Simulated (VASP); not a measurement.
A run of VASP 6.6.1:

Contents of INCAR:

```
  PREC = Accurate
  ENCUT = 520
  EDIFF = 1E-6
  ISMEAR = 0
  SIGMA = 0.1
  LREAL = F
  LASPH = T
  NELM = 100
  ALGO = Fast
  ISIF = 2
  LWAVE = F
  LCHARG = T
  GGA = PE
  LELF = T
  LVHAR = T
  NBANDS = 45
```

File KPOINTS:

```
regular mesh
0
Gamma
  6 6 2
```

Contents of POSCAR:

```
BaTl2
1.0
    5.2941074400      0.0000000000      0.0000000000
   -2.6470537200      4.5848317100      0.0000000000
    0.0000000000      0.0000000000      8.6283397700
Ba Tl
2 4
Direct
    0.0000000000      0.0000000000      0.2500000000
    0.0000000000      0.0000000000      0.7500000000
    0.3333333400      0.6666666900      0.4537343400
    0.6666666900      0.3333333400      0.9537343400
    0.6666666900      0.3333333400      0.5462656600
    0.3333333400      0.6666666900      0.0462656500
```

Potentials or basis: VASP PAW PBE potentials, release 64 (Ba_sv, Tl_d).

Run with:

```console
$ cat potpaw_PBE.64/Ba_sv/POTCAR potpaw_PBE.64/Tl_d/POTCAR > POTCAR
$ mpirun -np 1 vasp_std > vasp.out
```

Hardware: 1 thread of Intel(R) Xeon(R) Platinum 8488C (Sapphire Rapids), with other jobs on the host.

Q: Estimate the wall time of this run.

A: Wall time 2.4 min on 1 thread of Intel(R) Xeon(R) Platinum 8488C (Sapphire Rapids), with other jobs on the host, peak memory 0.36 GiB. Counts: scf iterations 14, k points 14.
